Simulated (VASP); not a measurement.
Input of a VASP 6.6.1 run:

INCAR

```
SYSTEM = Zr2Al
PREC = Accurate
ENCUT = 520
EDIFF = 1E-6
ISMEAR = 0
SIGMA = 0.1
LREAL = .FALSE.
LASPH = .TRUE.
NELM = 100
ALGO = Normal
ISIF = 2
LWAVE = .FALSE.
LCHARG = .FALSE.
GGA = PE
NBANDS = 36
```

The input KPOINTS:

```
Automatic mesh
0
G
  4 4 4
  0 0 0
```

File POSCAR:

```
Zr2Al
1.0
   -3.4234439172      3.4234439172      2.6885165034
    3.4234439172     -3.4234439172      2.6885165034
    3.4234439172      3.4234439172     -2.6885165034
Zr Al
4 2
Direct
    0.3485988300      0.1514011700      0.5000000000
    0.8485988300      0.3485988300      0.1971976600
    0.6514011700      0.8485988300      0.5000000000
    0.1514011700      0.6514011700      0.8028023400
    0.2500000000      0.2500000000      0.0000000000
    0.7500000000      0.7500000000      0.0000000000
```

Potentials or basis: VASP PAW PBE potentials, release 64 (Zr_sv, Al).

The run is started by

```sh
$ cat potpaw_PBE.64/Zr_sv/POTCAR potpaw_PBE.64/Al/POTCAR > POTCAR
$ mpirun -np 1 vasp_std > vasp.out
```

**Question.** Predict the largest force.

**Answer.** 0.010 eV/Å.

**Question.** What does it give for the pressure?

**Answer.** 0.3 GPa.

Forces on the atoms (eV/Å):
```
Zr  -0.007  0.007  0.000
Zr   0.007  0.007  0.000
Zr   0.007 -0.007  0.000
Zr  -0.007 -0.007  0.000
Al   0.000  0.000  0.000
Al   0.000  0.000  0.000
```

Caveat: the k mesh is coarse (spacing up to 0.37 Å⁻¹), so the values aren't converged.

Time and hardware: the PBE single point behind this (6 atoms in its input) took 51 s of wall time on one MPI rank of Intel Xeon Platinum 8559C (Emerald Rapids). The host was shared with other jobs, which can slow a run.
